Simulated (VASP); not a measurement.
# K2CdSe2O6: a set of VASP runs

How do the results for K2CdSe2O6 move with the method? The steps: reference run, self-consistent run (SCAN, through ASE) and relaxing cell and atoms (PBE + D3, atoms displaced). The start is a cell from a database of measured crystal structures.

Method: PBE; plane waves and PAW (Cd, Se, K_sv, O), in the first sound run; inputs show where later runs differ, in VASP 6.6.1.

## (1) Set-up

The structure is trigonal, space group R-3m (No. 166). The conventional cell has a = 5.698 Å, b = 5.698 Å, c = 18.949 Å, α = 90.00°, β = 90.00°, γ = 120.00°. Cd has 6 O at 2.32 Å nearest. Nearest to Se lie 3 O at 1.69 Å. K has 9 O at 2.82 to 3.05 Å nearest. Nearest to O lie 1 Se at 1.69 Å and 1 Cd at 2.32 Å and 3 K at 2.82 to 3.05 Å. Farther neighbours and most contacts between anions are not listed.

## (2) Reference run

A single point gives energy, forces and stress at these settings. PBE, the usual starting point, adds the gradient of the density.

Input file INCAR:

```
SYSTEM = K2CdSe2O6
PREC = Accurate
ENCUT = 520
EDIFF = 1E-06
NELM = 100
ISMEAR = -1
SIGMA = 0.05
LREAL = .FALSE.
ALGO = Normal
GGA = PE
NBANDS = 50
LORBIT = 11
LWAVE = .FALSE.
LCHARG = .FALSE.
KPAR = 4
ISIF = 2
```

Input file POSCAR:

```
K2CdSe2O6
1.0
    2.8487500000      1.6447265794      6.3162000000
   -2.8487500000      1.6447265794      6.3162000000
    0.0000000000     -3.2894531587      6.3162000000
Cd Se K O
1 2 2 6
Direct
    0.0000000000      0.0000000000      0.0000000000
    0.3760333333      0.3760333333      0.3760333333
    0.6239666667      0.6239666667      0.6239666667
    0.1960733333      0.1960733333      0.1960733333
    0.8039266667      0.8039266667      0.8039266667
    0.2580400000      0.2580400000      0.7237400000
    0.7237400000      0.2580400000      0.2580400000
    0.2580400000      0.7237400000      0.2580400000
    0.2762600000      0.7419600000      0.7419600000
    0.7419600000      0.7419600000      0.2762600000
    0.7419600000      0.2762600000      0.7419600000
```

Input file KPOINTS:

```
Automatic mesh
0
Gamma
6 6 6
0 0 0
```

PAW data sets: Cd, Se, K_sv and O (PBE family, release 64).

Started as:

```console
> mpirun -np 4 vasp_std
```

Log:

```text
[banner, memory and clock lines left out]
running    4 mpi-ranks, on    1 nodes
 distrk:  each k-point on    1 cores,    4 groups
 distr:  one band on    1 cores,    1 groups

 POSCAR found type information on POSCAR CdSeK O
 POSCAR found :  4 types and      11 ions
 LDA part: xc-table for (Slater+PW92), standard interpolation
 POSCAR, INCAR and KPOINTS ok, starting setup
 FFT: planning ... GRIDC
 FFT: planning ... GRID_SOFT
 FFT: planning ... GRID
 WAVECAR not read
 entering main loop
       N       E                     dE             d eps       ncg     rms          rms(c)
DAV:   1     0.632361087425E+03    0.63236E+03   -0.40196E+04  3208   0.148E+03
DAV:   2    -0.115494870442E+02   -0.64391E+03   -0.62064E+03  3866   0.389E+02
DAV:   3    -0.629337045102E+02   -0.51384E+02   -0.50936E+02  4176   0.108E+02
DAV:   4    -0.647765588091E+02   -0.18429E+01   -0.18364E+01  4648   0.167E+01
DAV:   5    -0.648272476951E+02   -0.50689E-01   -0.50662E-01  4688   0.253E+00    0.279E+01
DAV:   6    -0.533559242443E+02    0.11471E+02   -0.47308E+01  4076   0.463E+01    0.139E+01
DAV:   7    -0.535249086302E+02   -0.16898E+00   -0.51182E+00  3824   0.108E+01    0.765E+00
DAV:   8    -0.534379333478E+02    0.86975E-01   -0.86686E-01  3812   0.459E+00    0.216E+00
DAV:   9    -0.533995391047E+02    0.38394E-01   -0.13219E-01  4000   0.201E+00    0.531E-01
DAV:  10    -0.534023260378E+02   -0.27869E-02   -0.26699E-02  3856   0.846E-01    0.168E-01
DAV:  11    -0.534027189085E+02   -0.39287E-03   -0.12719E-03  5048   0.192E-01    0.818E-02
DAV:  12    -0.534029481520E+02   -0.22924E-03   -0.40577E-04  3800   0.106E-01    0.229E-02
DAV:  13    -0.534029562809E+02   -0.81290E-05   -0.48687E-05  4072   0.351E-02    0.106E-02
DAV:  14    -0.534029610793E+02   -0.47984E-05   -0.80621E-06  3872   0.133E-02    0.460E-03
DAV:  15    -0.534029616912E+02   -0.61187E-06   -0.91443E-07  2856   0.473E-03
   1 F= -.53402962E+02 E0= -.53402962E+02  d E =-.152933E-10
```

It took 2.1 min on 4 MPI ranks of AMD EPYC 7R43, shared host; peak memory 2.1 GiB; 8.2 min of CPU time.

The logs omit lines about the potential files and the build; timing stands in the text.

OUTCAR, selected parts (step 2):

```text
ion  position               nearest neighbor table
   1  0.000  0.000  0.000-   7 2.32   8 2.32   9 2.32  11 2.32  10 2.32   6 2.32   4 3.72   5 3.72

  LATTYP: Found a trigonal (rhomboedric) cell.
 ALAT       =     7.1214383746
 COS(alpha) =     0.6799607595

 Subroutine GETGRP returns: Found 12 space group operations
 (whereof 12 operations were pure point group operations)

The static configuration has the point symmetry D_3d.

 Found     32 irreducible k-points:

   k-points           NKPTS =     32   k-points in BZ     NKDIM =     32   number of bands    NBANDS=     50

   dimension x,y,z NGX =    54 NGY =   54 NGZ =   54
   dimension x,y,z NGXF=   108 NGYF=  108 NGZF=  108

   ENCUT  =  520.0 eV  38.22 Ry    6.18 a.u.  13.24 13.24 13.24*2*pi/ulx,y,z

   NELECT =      78.0000    total number of electrons

 k-points in reciprocal lattice and weights: Automatic mesh
   0.00000000  0.00000000  0.00000000       0.005
   0.16666667 -0.00000000  0.00000000       0.028
   0.33333333 -0.00000000  0.00000000       0.028
   0.50000000 -0.00000000  0.00000000       0.014
   0.16666667  0.16666667  0.00000000       0.028
   0.33333333  0.16666667  0.00000000       0.056
   0.50000000  0.16666667  0.00000000       0.056
  -0.33333333  0.16666667  0.00000000       0.056
  -0.16666667  0.16666667  0.00000000       0.028
[...]
-0.33333333  0.50000000  0.33333333       0.028
   0.50000000  0.50000000  0.50000000       0.005

 average (electrostatic) potential at core
       1 -38.4684       2 -58.6554       3 -58.6554       4 -34.5378       5 -34.5378
       6 -73.2692       7 -73.2692       8 -73.2692       9 -73.2692      10 -73.2692
      11 -73.2692

 E-fermi :   1.9437

 k-point     1 :       0.0000    0.0000    0.0000
  band No.  band energies     occupation
    ...
     35       0.2042      2.00000
     36       0.3208      2.00000
     37       0.3208      2.00000
     38       0.3603      2.00000
     39       0.3749      2.00000
     40       4.5286      0.00000
     41       5.4475      0.00000
     42       5.4475      0.00000
     43       6.0937      0.00000
     44       6.6998      0.00000
    ...

 k-point     2 :       0.1667   -0.0000    0.0000
  band No.  band energies     occupation
    ...
     35       0.0197      2.00000
     36       0.1325      2.00000
     37       0.2435      2.00000
     38       0.3359      2.00000
     39       0.5000      2.00000
     40       4.8234      0.00000
     41       5.4435      0.00000
     42       5.4660      0.00000
     43       6.4053      0.00000
     44       6.8583      0.00000
    ...

 k-point     3 :       0.3333   -0.0000    0.0000
  band No.  band energies     occupation
    ...
     35      -0.0045      2.00000
     36       0.0694      2.00000
     37       0.1652      2.00000
     38       0.3359      2.00000
     39       0.6321      2.00000
     40       5.1558      0.00000
     41       5.4804      0.00000
     42       5.9754      0.00000
     43       6.8626      0.00000
     44       7.1542      0.00000
    ...

  Total        7.7696361      7.7696361      5.0657130      0.0000000      0.0000000      0.0000000
  in kB       70.1061453     70.1061453     45.7083968      0.0000000      0.0000000      0.0000000
  external PRESSURE =      61.9735625 kB  Pullay stress =       0.0000000 kB

  energy-cutoff  :      520.00
  volume of cell :      177.56
      direct lattice vectors                 reciprocal lattice vectors
     2.848750000  1.644726579  6.316200000     0.175515577  0.101333966  0.052774347
    -2.848750000  1.644726579  6.316200000    -0.175515577  0.101333966  0.052774347
     0.000000000 -3.289453159  6.316200000     0.000000000 -0.202667931  0.052774347

 POSITION                                       TOTAL-FORCE (eV/Angst)
 -----------------------------------------------------------------------------------
      0.00000      0.00000      0.00000        -0.000000     -0.000000     -0.000000
      0.00000      0.00000      7.12531         0.000000     -0.000000     -1.693589
      0.00000      0.00000     11.82329         0.000000      0.000000      1.693589
      0.00000      0.00000      3.71532         0.000000      0.000000      0.030792
      0.00000      0.00000     15.23328         0.000000     -0.000000     -0.030792
      0.00000     -1.53190      7.83095         0.000000     -1.047332      0.691629
      1.32666      0.76595      7.83095         0.907016      0.523666      0.691629
     -1.32666      0.76595      7.83095        -0.907016      0.523666      0.691629
     -1.32666     -0.76595     11.11765        -0.907016     -0.523666     -0.691629
      0.00000      1.53190     11.11765         0.000000      1.047332     -0.691629
      1.32666     -0.76595     11.11765         0.907016     -0.523666     -0.691629
 -----------------------------------------------------------------------------------
    total drift:                               -0.000000     -0.000000      0.000000

  FREE ENERGIE OF THE ION-ELECTRON SYSTEM (eV)
  ---------------------------------------------------
  free  energy   TOTEN  =       -53.4029616912 eV

  energy  without entropy=      -53.4029616912  energy(sigma->0) =      -53.40296169

 total charge
# of ion       s       p       d       tot
------------------------------------------
    1        0.298   0.244   9.665  10.207
    2        1.461   2.120   0.442   4.023
    3        1.461   2.120   0.442   4.023
    4        1.955   5.585   0.024   7.564
    5        1.955   5.585   0.024   7.564
    6        1.582   3.454   0.000   5.036
    7        1.582   3.454   0.000   5.036
    8        1.582   3.454   0.000   5.036
    9        1.582   3.454   0.000   5.036
   10        1.582   3.454   0.000   5.036
   11        1.582   3.454   0.000   5.036
--------------------------------------------------
tot         16.625  36.380  10.596  63.601

[... 3 further parts left out ...]
```

The gap is read on the k-mesh alone, so it is an upper bound where the band edges lie off the mesh. At this level the cell is under a pressure of 6.2 GPa, so at these settings it is away from equilibrium.

This step gave:

* SCF cycles: 15
* electrons: 78
* bands: 50
* irreducible k-points: 32
* symmetry operations: 12
* free energy (TOTEN): -53.4030 eV
* Fermi energy: 1.944 eV
* pressure: 6.197 GPa
* metallic: no
* valence top at k: -0.3333, 0.3333, 0
* conduction bottom at k: 0, 0, 0
* least direct gap at k: 0, 0, 0
* gap on the k-mesh: 3.820 eV
* least direct gap on the k-mesh: 4.154 eV

Force by atom:

```tsv
atom	x (eV/Å)	y (eV/Å)	z (eV/Å)	size
Cd1	0.00	0.00	0.00	0.00
Se2	0.00	0.00	-1.69	1.69
Se3	0.00	0.00	1.69	1.69
K4	0.00	0.00	0.03	0.03
K5	0.00	0.00	-0.03	0.03
O6	0.00	-1.05	0.69	1.26
O7	0.91	0.52	0.69	1.26
O8	-0.91	0.52	0.69	1.26
O9	-0.91	-0.52	-0.69	1.26
O10	0.00	1.05	-0.69	1.26
O11	0.91	-0.52	-0.69	1.26
```

The pressure is 6.20 GPa and the largest force 1.694 eV/Å, so the cell is not at a minimum at these settings.

## (3) Self-consistent run (SCAN, through ASE)

This step: SCAN; plane waves and PAW (Cd, Se, K_sv, O) (VASP 6.6.1).

A single point gives energy, forces and stress at these settings. SCAN adds the kinetic-energy density; it is numerically more delicate than r2SCAN.

Input file run.py:

```python
import numpy as np
from ase.calculators.vasp import Vasp
from ase import Atoms
from ase.dft.bandgap import bandgap

atoms = Atoms(['Cd', 'Se', 'Se', 'K', 'K', 'O', 'O', 'O', 'O', 'O', 'O'],
              cell=[[2.84875, 1.64472658, 6.3162], [-2.84875, 1.64472658, 6.3162], [0.0, -3.28945316, 6.3162]],
              scaled_positions=[[0.0, 0.0, 0.0], [0.37603333, 0.37603333, 0.37603333], [0.62396667, 0.62396667, 0.62396667], [0.19607333, 0.19607333, 0.19607333], [0.80392667, 0.80392667, 0.80392667], [0.25804, 0.25804, 0.72374], [0.72374, 0.25804, 0.25804], [0.25804, 0.72374, 0.25804], [0.27626, 0.74196, 0.74196], [0.74196, 0.74196, 0.27626], [0.74196, 0.27626, 0.74196]],
              pbc=True)

calc = Vasp(
    xc='scan',
    pp='PBE',
    prec='Accurate',
    encut=520,
    ediff=1e-06,
    nelm=100,
    ismear=-1,
    sigma=0.02,
    lreal=False,
    algo='Normal',
    lasph=True,
    nbands=50,
    lorbit=11,
    lwave=False,
    lcharg=False,
    kpar=4,
    isif=2,
    pp_version='64',
    setups={'Cd': '', 'Se': '', 'K': '_sv', 'O': ''},
    kpts=(5, 5, 5),
    gamma=True,
    txt='vasp.out',
)
atoms.calc = calc

print("energy (eV):", round(atoms.get_potential_energy(), 6))
print("Fermi level (eV):", round(calc.get_fermi_level(), 4))
print("forces (eV/A):")
print(np.round(atoms.get_forces(), 4))
print("stress (GPa, Voigt, tension positive):", np.round(atoms.get_stress() * 160.21766, 3))
gap, p1, p2 = bandgap(calc, direct=False)
print("gap on the mesh (eV):", round(gap, 4))
```

Started as:

```console
> export ASE_VASP_COMMAND="mpirun -np 4 vasp_std"
> python run.py
```

Log:

```text
energy (eV): -140.351212
Fermi level (eV): 0.7685
forces (eV/A):
[[-0.      0.     -0.    ]
 [-0.      0.     -0.9541]
 [-0.      0.      0.9541]
 [-0.      0.     -0.0143]
 [-0.      0.      0.0143]
 [-0.     -0.6126  0.3656]
 [ 0.5305  0.3063  0.3656]
 [-0.5305  0.3063  0.3656]
 [-0.5305 -0.3063 -0.3656]
 [-0.      0.6126 -0.3656]
 [ 0.5305 -0.3063 -0.3656]]
stress (GPa, Voigt, tension positive): [-2.007 -2.007 -0.732 -0.    -0.    -0.   ]
gap on the mesh (eV): 4.336
```

Wall time 6 min (4 MPI ranks); peak memory 2 GiB.

The INCAR that ASE wrote:

```
ENCUT = 520.000000
SIGMA = 0.020000
EDIFF = 1.00e-06
ALGO = Normal
METAGGA = SCAN
PREC = Accurate
ISIF = 2
ISMEAR = -1
KPAR = 4
LORBIT = 11
NBANDS = 50
NELM = 100
LASPH = .TRUE.
LCHARG = .FALSE.
LWAVE = .FALSE.
LREAL = .FALSE.
```

ASE turned this into the KPOINTS:

```
KPOINTS created by Atomic Simulation Environment
0
Gamma
5 5 5
0 0 0
```

VASP's own log, vasp.out:

```text
[banner, memory and clock lines left out]
running    4 mpi-ranks, on    1 nodes
 distrk:  each k-point on    1 cores,    4 groups
 distr:  one band on    1 cores,    1 groups

 POSCAR found type information on POSCAR CdSeK O
 POSCAR found :  4 types and      11 ions
|                                                                             |
|               ----> ADVICE to this user running VASP <----                  |
|                                                                             |
|     You enforced a specific xc type in the INCAR file but a different       |
|     [... a line on the potential file left out ...]
|     I HOPE YOU KNOW WHAT YOU ARE DOING!                                     |
|                                                                             |

 LDA part: xc-table for (None), standard interpolation
 POSCAR, INCAR and KPOINTS ok, starting setup
 FFT: planning ... GRIDC
 FFT: planning ... GRID_SOFT
 FFT: planning ... GRID
 WAVECAR not read
 entering main loop
       N       E                     dE             d eps       ncg     rms          rms(c)
DAV:   1     0.527479134217E+03    0.52748E+03   -0.40951E+04  1908   0.151E+03
DAV:   2    -0.117789206360E+03   -0.64527E+03   -0.62074E+03  2292   0.399E+02
DAV:   3    -0.171948827350E+03   -0.54160E+02   -0.53658E+02  2552   0.114E+02
DAV:   4    -0.174023257376E+03   -0.20744E+01   -0.20666E+01  2880   0.191E+01
DAV:   5    -0.174081074701E+03   -0.57817E-01   -0.57785E-01  2798   0.265E+00    0.255E+01
DAV:   6    -0.139346154664E+03    0.34735E+02   -0.31734E+01  2572   0.496E+01    0.142E+01
DAV:   7    -0.140366562375E+03   -0.10204E+01   -0.76963E+00  2280   0.136E+01    0.817E+00
DAV:   8    -0.140378801059E+03   -0.12239E-01   -0.96475E-01  2334   0.540E+00    0.312E+00
DAV:   9    -0.140348958134E+03    0.29843E-01   -0.20456E-01  2320   0.267E+00    0.501E-01
DAV:  10    -0.140350759846E+03   -0.18017E-02   -0.33693E-02  2384   0.844E-01    0.283E-01
DAV:  11    -0.140350989717E+03   -0.22987E-03   -0.17071E-03  2560   0.267E-01    0.139E-01
DAV:  12    -0.140351085578E+03   -0.95862E-04   -0.63174E-04  2312   0.167E-01    0.604E-02
DAV:  13    -0.140351181651E+03   -0.96073E-04   -0.20915E-04  2504   0.755E-02    0.182E-02
DAV:  14    -0.140351200930E+03   -0.19279E-04   -0.26404E-05  2352   0.261E-02    0.107E-02
DAV:  15    -0.140351210850E+03   -0.99192E-05   -0.13088E-06  1776   0.759E-03    0.376E-03
DAV:  16    -0.140351211589E+03   -0.73963E-06   -0.67221E-07  1520   0.468E-03
   1 F= -.14035121E+03 E0= -.14035121E+03  d E =-.538124E-11
```

[end of part 1 of 2]

[Lines on the potential files, build, host, timing and source positions are cut from VASP's logs without a mark.]

[Logs are printed without paths, hosts, clocks, repeated set-up lines and the standing remarks that a program may print on its own settings, such as how far it seeks lower states.]

[Hosts, paths, dates, database ids (printed as entryN), source tags and the programs' standing remarks are cut or masked in the printed files.]

[A measured line is paired with the nearest computed mode of its activity, which favours agreement.]

[In band tables of VASP the shares of atoms and orbitals are scaled to a sum of 1 inside the atoms' spheres.]
